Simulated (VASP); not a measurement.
# ZnSe (F-43m) in VASP: notebook

Runs on ZnSe. Level: PBE+D3(BJ). Tasks: single point.

All numbers are computed with VASP 6.6.1; they aren't measurements. Logs are shortened: lines on timing, memory, paths and dates and some standing lists are left out, and cuts for length are marked.

**What was measured.**

From “Alloy Disordering Effects on the Thermal Conductivity and Energy Gap Temperature Dependence of Cd1−xZnxSe Ternary Crystals Grown by the Bridgman Method”, 2023, pmc:10253836, for a bulk crystal of ZnSe at 300 K: band gap 2.695 ± 0.003 eV (an exciton energy, a little under the gap).

How close the calculation comes is told below.

### 1 The cell of the first run

The structure is cubic, space group F-43m (No. 216). The conventional cell has a = 5.655 Å, b = 5.655 Å, c = 5.655 Å, α = 90.00°, β = 90.00°, γ = 90.00°. Zn (site symmetry -43m) has 4 Se at 2.45 Å within 3.2 Å. Within 3.2 Å of Se (site symmetry -43m) lie 4 Zn at 2.45 Å.

### 2 Single point, PBE+D3(BJ)

Input file INCAR:

```
PREC = Accurate
ENCUT = 500
EDIFF = 1E-6
ISMEAR = 0
SIGMA = 0.02
LREAL = False
LASPH = True
NELM = 120
ALGO = Normal
ISIF = 2
LWAVE = False
LCHARG = True
GGA = PE
IVDW = 12
LELF = True
LVHAR = True
NBANDS = 16
GGA_COMPAT = False
```

Input file KPOINTS:

```
Automatic mesh
0
Gamma
  8 8 8
```

Input file POSCAR:

```
ZnSe
1.0
    0.0000000000      2.8274968031      2.8274968031
    2.8274968031      0.0000000000      2.8274968031
    2.8274968031      2.8274968031      0.0000000000
Zn Se
1 1
Direct
    0.0000000000      0.0000000000      0.0000000000
    0.7500000000      0.7500000000      0.7500000000
```

Potentials or basis: VASP PAW PBE potentials, release 64 (Zn, Se).

Run with:

```
$ cat potpaw_PBE.64/Zn/POTCAR potpaw_PBE.64/Se/POTCAR > POTCAR
$ mpirun -np 1 vasp_std > vasp.out
```

OUTCAR:

```text
PREC = Accurate
   ENCUT = 500
   EDIFF = 1E-6
   ISMEAR = 0
   LREAL = False
   LASPH = True
   NELM = 120
   ISIF = 2
   GGA = PE
   IVDW = 12
 IVDW          = 12

 ion  position               nearest neighbor table
   1  0.000  0.000  0.000-   2 2.45   2 2.45   2 2.45   2 2.45
   2  0.750  0.750  0.750-   1 2.45   1 2.45   1 2.45   1 2.45

  LATTYP: Found a face centered cubic cell.
 ALAT       =     5.6549936062

  Lattice vectors:

 A1 = (   0.0000000000,   2.8274968031,   2.8274968031)
 A2 = (   2.8274968031,   0.0000000000,   2.8274968031)
 A3 = (   2.8274968031,   2.8274968031,   0.0000000000)

Analysis of symmetry for initial positions (statically):
=====================================================================
 Subroutine PRICEL returns:
 Original cell was already a primitive cell.

 Routine SETGRP: Setting up the symmetry group for a
 face centered cubic supercell.

 Subroutine GETGRP returns: Found 24 space group operations
 (whereof 24 operations were pure point group operations)
 out of a pool of 48 trial point group operations.

The static configuration has the point symmetry T_d .

Analysis of symmetry for dynamics (positions and initial velocities):
=====================================================================
 Subroutine PRICEL returns:
 Original cell was already a primitive cell.

 Routine SETGRP: Setting up the symmetry group for a
 face centered cubic supercell.

 Subroutine GETGRP returns: Found 24 space group operations
 (whereof 24 operations were pure point group operations)
 out of a pool of 48 trial point group operations.

The dynamic configuration has the point symmetry T_d .

 Subroutine INISYM returns: Found 24 space group operations
 (whereof 24 operations are pure point group operations),
 and found     1 'primitive' translations

----------------------------------------------------------------------------------------

                                     Primitive cell

  volume of cell :      45.2102

  direct lattice vectors                    reciprocal lattice vectors
     0.000000000  2.827496803  2.827496803    -0.176834860  0.176834860  0.176834860
     2.827496803  0.000000000  2.827496803     0.176834860 -0.176834860  0.176834860
     2.827496803  2.827496803  0.000000000     0.176834860  0.176834860 -0.176834860

  length of vectors
     3.998684327  3.998684327  3.998684327     0.306286961  0.306286961  0.306286961

  position of ions in fractional coordinates (direct lattice)
     0.000000000  0.000000000  0.000000000
     0.750000000  0.750000000  0.750000000

  ion indices of the primitive-cell ions
   primitive index   ion index
                 1           1
                 2           2

----------------------------------------------------------------------------------------

 KPOINTS: Automatic mesh

Automatic generation of k-mesh.
 Grid dimensions read from file:
 generate k-points for:    8    8    8

 Generating k-lattice:

  Cartesian coordinates                     Fractional coordinates (reciprocal lattice)
    -0.022104357  0.022104357  0.022104357     0.125000000  0.000000000  0.000000000
     0.022104357 -0.022104357  0.022104357     0.000000000  0.125000000  0.000000000
     0.022104357  0.022104357 -0.022104357     0.000000000  0.000000000  0.125000000

  Length of vectors
     0.038285870  0.038285870  0.038285870

  Shift w.r.t. Gamma in fractional coordinates (k-lattice)
     0.000000000  0.000000000  0.000000000

 Subroutine IBZKPT returns following result:
 ===========================================

 Found     29 irreducible k-points:

 Following reciprocal coordinates:
            Coordinates               Weight
  0.000000  0.000000  0.000000      1.000000
  0.125000  0.000000  0.000000      8.000000
  0.250000  0.000000  0.000000      8.000000
  0.375000  0.000000  0.000000      8.000000
  0.500000  0.000000  0.000000      4.000000
  0.125000  0.125000  0.000000      6.000000
[... 16 lines left out ...]
  0.500000  0.250000  0.125000     48.000000
 -0.375000  0.250000  0.125000     24.000000
 [... further k-points ...]
   k-points           NKPTS =     29   k-points in BZ     NKDIM =     29   number of bands    NBANDS=     16
   number of dos      NEDOS =    301   number of ions     NIONS =      2
   total plane-waves  NPLWV =  27000
   dimension x,y,z NGX =    30 NGY =   30 NGZ =   30
   dimension x,y,z NGXF=    60 NGYF=   60 NGZF=   60
   ions per type =               1   1
   NGX,Y,Z   is equivalent  to a cutoff of  12.47, 12.47, 12.47 a.u.
   NGXF,Y,Z  is equivalent  to a cutoff of  24.95, 24.95, 24.95 a.u.
 SYSTEM =  unknown system
   PREC   = accura    normal or accurate (medium, high low for compatibility)
   ISTART =      0    job   : 0-new  1-cont  2-samecut
   ICHARG =      2    charge: 1-file 2-atom 10-const
   ISPIN  =      1    spin polarized calculation?
   LNONCOLLINEAR =      F non collinear calculations
   LSORBIT =      F    spin-orbit coupling
   LASPH  =      T    aspherical Exc in radial PAW
   ENCUT  =  500.0 eV  36.75 Ry    6.06 a.u.   7.29  7.29  7.29*2*pi/ulx,y,z
   NELM   =    120;   NELMIN=  2; NELMDL= -5     # of ELM steps
   EDIFF  = 0.1E-05   stopping-criterion for ELM
   LREAL  =      F    real-space projection
   EDIFFG = 0.1E-04   stopping-criterion for IOM
   NSW    =      0    number of steps for IOM
   IBRION =     -1    ionic relax: 0-MD 1-quasi-New 2-CG
   NFREE  =      0    steps in history (QN), initial steepest desc. (CG)
   ISIF   =      2    stress and relaxation
   ISYM   =      2    0-nonsym 1-usesym 2-fastsym
   POTIM  = 0.5000    time-step for ionic-motion
   TEBEG  =    0.0;   TEEND  =   0.0 temperature during run
   PSTRESS=    0.0 pullay stress
   NELECT =      18.0000    total number of electrons
   NUPDOWN=      -1.0000    fix difference up-down
   EMIN   =  10.00;   EMAX   =-10.00  energy-range for DOS
   EFERMI =   0.00;   METHOD = LEGACY
   ISMEAR =     0;   SIGMA  =   0.02  broadening in eV -4-tet -1-fermi 0-gaus
   EFERMI_NEDOS =   21; number of points for ismear=-14 and -15
   IALGO  =     38    algorithm
   IMIX   =      4    mixing-type and parameters
     AMIX     =   0.40;   BMIX     =  1.00
     AMIX_MAG =   1.60;   BMIX_MAG =  1.00
  volume/ion in A,a.u.               =      22.61       152.55
  Fermi-wavevector in a.u.,A,eV,Ry     =   1.204352  2.275896 19.734767  1.450464
  Thomas-Fermi vector in A             =   2.340080
   LORBIT       =      0    0 simple, 1 ext, 2 COOP (PROOUT), +10 PAW based schemes
   GGA     = PE    functional components
   LHFCALC =     F    Hartree Fock is set to
   AEXX    =    0.0000 exact exchange contribution
   IVDW    =    12    specifies the selected vdW correction
   LEPSILON=     F    determine dielectric tensor
   LRPA    =     F    only Hartree local field effects (RPA)
 non-spin polarized calculation
 Gauss-broadening in eV      SIGMA  =   0.02
  energy-cutoff  :      500.00
  volume of cell :       45.21
 maximum number of plane-waves:      1174
 NGX is ok and might be reduce to    30
   NGX = 15   NGY = 15   NGZ = 15

 number of electron      18.0000007 magnetization

 Free energy of the ion-electron system (eV)
  ---------------------------------------------------
  ext. energy  EPLUGINS =         0.00000000
  ---------------------------------------------------
  free energy    TOTEN  =        -6.01514154 eV

  energy without entropy =       -6.01514154  energy(sigma->0) =       -6.01514154

 E-fermi :   1.7788     XC(G=0):  -9.3522

 val. band max:        1.6708051202   @ k =   0.0000   0.0000   0.0000
 cond. band min:       2.9881027669   @ k =   0.0000   0.0000   0.0000
 fundamental gap:      1.3172976468
 Fermi energy:         1.7787948593

 k-point     1 :       0.0000    0.0000    0.0000
  band No.  band energies     occupation
      1     -11.6315      2.00000
      2      -4.8999      2.00000
      3      -4.8999      2.00000
      4      -4.8999      2.00000
      5      -4.5240      2.00000
      6      -4.5240      2.00000
[... 8 lines left out ...]
     15      13.1450      0.00000
     16      13.1450      0.00000

 k-point     2 :       0.1250    0.0000    0.0000
  band No.  band energies     occupation
      1     -11.5295      2.00000
      2      -4.8934      2.00000
      3      -4.8838      2.00000
      4      -4.8838      2.00000
      5      -4.5255      2.00000
      6      -4.5255      2.00000
[... 8 lines left out ...]
     15      12.3573      0.00000
     16      12.4900      0.00000

 k-point     3 :       0.2500    0.0000    0.0000
  band No.  band energies     occupation
      1     -11.2645      2.00000
      2      -4.8484      2.00000
      3      -4.8484      2.00000
      4      -4.8387      2.00000
      5      -4.5239      2.00000
      6      -4.5239      2.00000
[... 8 lines left out ...]
     15      12.1208      0.00000
     16      12.4034      0.00000

 k-point     4 :       0.3750    0.0000    0.0000
  band No.  band energies     occupation
      1     -10.9665      2.00000
      2      -4.8201      2.00000
      3      -4.8201      2.00000
      4      -4.6427      2.00000
      5      -4.5131      2.00000
      6      -4.5131      2.00000
[... 8 lines left out ...]
     15      13.2435      0.00000
     16      13.2435      0.00000

 k-point     5 :       0.5000    0.0000    0.0000
  band No.  band energies     occupation
      1     -10.8309      2.00000
      2      -4.8110      2.00000
      3      -4.8110      2.00000
      4      -4.5053      2.00000
      5      -4.5053      2.00000
      6      -4.3630      2.00000
[... 8 lines left out ...]
     15      14.8049      0.00000
     16      14.8049      0.00000

 k-point     6 :       0.1250    0.1250    0.0000
  band No.  band energies     occupation
      1     -11.4954      2.00000
      2      -4.9087      2.00000
      3      -4.8696      2.00000
      4      -4.8696      2.00000
      5      -4.5356      2.00000
      6      -4.5168      2.00000
[... 8 lines left out ...]
     15      12.9405      0.00000
     16      13.3660      0.00000

 k-point     7 :       0.2500    0.1250    0.0000
  band No.  band energies     occupation
      1     -11.2840      2.00000
      2      -4.8920      2.00000
      3      -4.8321      2.00000
      4      -4.8285      2.00000
      5      -4.5411      2.00000
      6      -4.5104      2.00000
[... 8 lines left out ...]
     15      13.2236      0.00000
     16      13.8059      0.00000

 k-point     8 :       0.3750    0.1250    0.0000
  band No.  band energies     occupation
      1     -10.9926      2.00000
      2      -4.8345      2.00000
      3      -4.7988      2.00000
      4      -4.7228      2.00000
      5      -4.5212      2.00000
      6      -4.5030      2.00000
[... 8 lines left out ...]
     15      13.4506      0.00000
     16      13.9865      0.00000

 k-point     9 :       0.5000    0.1250    0.0000
  band No.  band energies     occupation
      1     -10.7953      2.00000
      2      -4.8101      2.00000
      3      -4.7873      2.00000
      4      -4.5498      2.00000
      5      -4.5033      2.00000
      6      -4.3826      2.00000
[... 8 lines left out ...]
     15      14.1403      0.00000
     16      14.8205      0.00000
[... 172 lines left out ...]
 k-point    19 :       0.5000    0.3750    0.0000
  band No.  band energies     occupation
      1     -10.6033      2.00000
      2      -4.8495      2.00000
      3      -4.6670      2.00000
      4      -4.6499      2.00000
      5      -4.4836      2.00000
      6      -4.3597      2.00000
[... 8 lines left out ...]
     15      15.3131      0.00000
     16      16.0132      0.00000

 k-point    20 :      -0.3750    0.3750    0.0000
  band No.  band energies     occupation
      1     -10.5792      2.00000
      2      -4.8120      2.00000
      3      -4.6873      2.00000
      4      -4.6002      2.00000
      5      -4.5022      2.00000
      6      -4.2555      2.00000
[... 8 lines left out ...]
     15      13.6918      0.00000
     16      17.0784      0.00000

 k-point    21 :       0.5000    0.5000    0.0000
  band No.  band energies     occupation
      1     -10.5586      2.00000
      2      -4.8719      2.00000
      3      -4.6427      2.00000
      4      -4.6427      2.00000
      5      -4.4748      2.00000
      6      -4.3426      2.00000
[... 8 lines left out ...]
     15      15.6220      0.00000
     16      16.1266      0.00000

 k-point    22 :       0.3750    0.2500    0.1250
  band No.  band energies     occupation
      1     -11.0571      2.00000
      2      -4.8585      2.00000
      3      -4.7963      2.00000
      4      -4.7693      2.00000
      5      -4.5386      2.00000
      6      -4.4988      2.00000
[... 8 lines left out ...]
     15      13.9586      0.00000
     16      15.1590      0.00000

 k-point    23 :       0.5000    0.2500    0.1250
  band No.  band energies     occupation
      1     -10.8081      2.00000
      2      -4.8041      2.00000
      3      -4.7717      2.00000
      4      -4.6396      2.00000
      5      -4.5116      2.00000
      6      -4.4595      2.00000
[... 8 lines left out ...]
     15      14.2979      0.00000
     16      15.4050      0.00000

 k-point    24 :      -0.3750    0.2500    0.1250
  band No.  band energies     occupation
      1     -10.6973      2.00000
      2      -4.7954      2.00000
      3      -4.7571      2.00000
      4      -4.5570      2.00000
      5      -4.5170      2.00000
      6      -4.3118      2.00000
[... 8 lines left out ...]
     15      14.4460      0.00000
     16      15.2684      0.00000

 [... further k-points ...]

------------------------ aborting loop because EDIFF is reached ----------------------------------------

 Edisp (eV)   -0.64934

 E8    (eV) :    -0.2716

  FORCE on cell =-STRESS in cart. coord.  units (eV):
  Direction    XX          YY          ZZ          XY          YZ          ZX
  --------------------------------------------------------------------------------------
  -------------------------------------------------------------------------------------
  Total       0.06830     0.06830     0.06830     0.00000     0.00000    -0.00000
  in kB       2.42039     2.42039     2.42039     0.00000     0.00000    -0.00000
  external pressure =        2.42 kB  Pullay stress =        0.00 kB

 VOLUME and BASIS-vectors are now :
 -----------------------------------------------------------------------------
  energy-cutoff  :      500.00
  volume of cell :       45.21
      direct lattice vectors                 reciprocal lattice vectors
     0.000000000  2.827496803  2.827496803    -0.176834860  0.176834860  0.176834860
     2.827496803  0.000000000  2.827496803     0.176834860 -0.176834860  0.176834860
     2.827496803  2.827496803  0.000000000     0.176834860  0.176834860 -0.176834860

 POSITION                                       TOTAL-FORCE (eV/Angst)
 -----------------------------------------------------------------------------------
      0.00000      0.00000      0.00000         0.000000      0.000000      0.000000
      4.24125      4.24125      4.24125        -0.000000     -0.000000     -0.000000
 -----------------------------------------------------------------------------------
    total drift:                                0.000000      0.000000      0.000000

  FREE ENERGIE OF THE ION-ELECTRON SYSTEM (eV)
  ---------------------------------------------------
  free  energy   TOTEN  =        -6.6644848101 eV

  energy  without entropy=       -6.6644848101  energy(sigma->0) =       -6.66448481
```

It took 20 s on 1 thread of Intel Xeon (Emerald Rapids), shared host; peak memory 0.18 GiB.

Results:

```
Free energy                : -6.6645 eV
Pressure                   : 0.2 GPa
Band gap on the k mesh     : 1.32 eV
Dispersion energy per atom : -0.325 eV
```

(Continued in part 2 of 2.)
